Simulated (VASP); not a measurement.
A run of VASP 6.6.1 is set up as follows.

Contents of INCAR:

```
PREC     = Accurate       # precision mode
ENCUT    = 600            # plane-wave cutoff, eV
EDIFF    = 1E-6           # SCF threshold, eV
ISMEAR   = 0              # smearing method
SIGMA    = 0.03           # smearing width, eV
LREAL    = False          # projectors in reciprocal space
LASPH    = True           # aspherical terms in the spheres
NELM     = 150            # most SCF steps
ALGO     = Normal         # electronic algorithm
ISIF     = 3              # what is computed and relaxed
LWAVE    = False          # write WAVECAR
LCHARG   = False          # write CHGCAR
ISPIN    = 2              # spin polarisation
MAGMOM   = -1 0 0         # initial moments
LORBIT   = 11             # projections on sites
LMAXMIX  = 4              # l up to which the mixer works
GGA      = PE             # functional
IVDW     = 12             # dispersion correction
IBRION   = 2              # ionic algorithm
NSW      = 90             # ionic steps
EDIFFG   = -0.01          # ionic threshold
AMIX     = 0.2          
BMIX     = 1E-4         
AMIX_MAG = 0.8          
BMIX_MAG = 1E-4
```

KPOINTS

```
regular mesh
0
Gamma
  9 9 4
```

Contents of POSCAR:

```
NbTe2
1.0
    3.7204640800      0.0000000000      0.0000000000
   -1.8602320400      3.2220164100      0.0000000000
    0.0000000000      0.0000000000      7.1482664700
Nb Te
1 2
Direct
    0.0000000000      0.0000000000      0.0000000000
    0.6666666700      0.3333333300      0.7456322300
    0.3333333300      0.6666666700      0.2543677700
```

Potentials or basis: VASP PAW PBE potentials, release 64 (Nb_sv, Te).

Command:

```sh
$ cat potpaw_PBE.64/Nb_sv/POTCAR potpaw_PBE.64/Te/POTCAR > POTCAR
$ mpirun -np 1 vasp_std > vasp.out
```

Predict the net moment.

0.00 μB per cell.

Predict the space group after relaxing (to 0.05 Å).

P-3m1 (No. 164).

Stress tensor (GPa, compression positive):
```
 0.04  0.00  0.00
 0.00  0.04  0.00
 0.00  0.00 -0.05
```

The run has no spin-orbit coupling, so splittings on Te are missing.

Cost: the PBE+D3(BJ) cell relaxation behind this (3 atoms in its input) took 15 min on one MPI rank of Intel Xeon 6975P-C (Granite Rapids). The host was shared, so the time is rough.
